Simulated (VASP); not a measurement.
Set up this calculation in VASP 6.6.1, as the native input.

```
Task                   : single point
Functional             : PBEsol
Potentials or basis    : VASP PAW PBE potentials, release 64 (Hf_pv, Os)
Cutoff                 : 520 eV
k mesh                 : 10 × 10 × 10
Occupations            : fermi-dirac, width 0.05 eV
Spin                   : no spin polarisation
Dipole correction      : no
Further INCAR settings : ALGO = Normal; EDIFF = 1e-06; NBANDS = 16
```

The structure of HfOs lies in POSCAR:

```
HfOs
1.0
    3.2816233090      0.0000000000      0.0000000000
    0.0000000000      3.2816233090      0.0000000000
    0.0000000000      0.0000000000      3.2816233090
Hf Os
1 1
Direct
    0.0000000000      0.0000000000      0.0000000000
    0.5000000000      0.5000000000      0.5000000000
```

These files were run (other wordings do the same):

INCAR

```
SYSTEM = HfOs
PREC     = Accurate       ! precision mode
ENCUT    = 520            ! plane-wave cutoff, eV
EDIFF    = 1E-6           ! SCF threshold, eV
ISMEAR   = -1             ! smearing method
SIGMA    = 0.05           ! smearing width, eV
LREAL    = .FALSE.        ! projectors in reciprocal space
LASPH    = .TRUE.         ! aspherical terms in the spheres
NELM     = 60             ! most SCF steps
ALGO     = Normal         ! electronic algorithm
ISIF     = 2              ! what is computed and relaxed
LWAVE    = .FALSE.        ! write WAVECAR
LCHARG   = .FALSE.        ! write CHGCAR
GGA      = PS             ! functional
NBANDS   = 16             ! bands
```

KPOINTS

```
regular mesh
0
G
  10 10 10
  0 0 0
```

Potentials or basis: VASP PAW PBE potentials, release 64 (Hf_pv, Os).

Command:

```bash
$ cat potpaw_PBE.64/Hf_pv/POTCAR potpaw_PBE.64/Os/POTCAR > POTCAR
$ mpirun -np 1 vasp_std > vasp.out
```

It gave:

```json
{
  "Pressure": "-12.5 GPa",
  "Band gap on the k mesh": "zero (bands 9 and 10 overlap by 1.25 eV)"
}
```

Caveat: the pressure is far from zero, so the cell isn’t at rest at this level; the potentials were made for another functional, which shifts forces and pressure; spin-orbit coupling is left out, which moves the levels of the heavy elements.

Wall time 42 s on 1 thread of AMD EPYC 7R13 (shared host), peak memory 0.13 GiB.
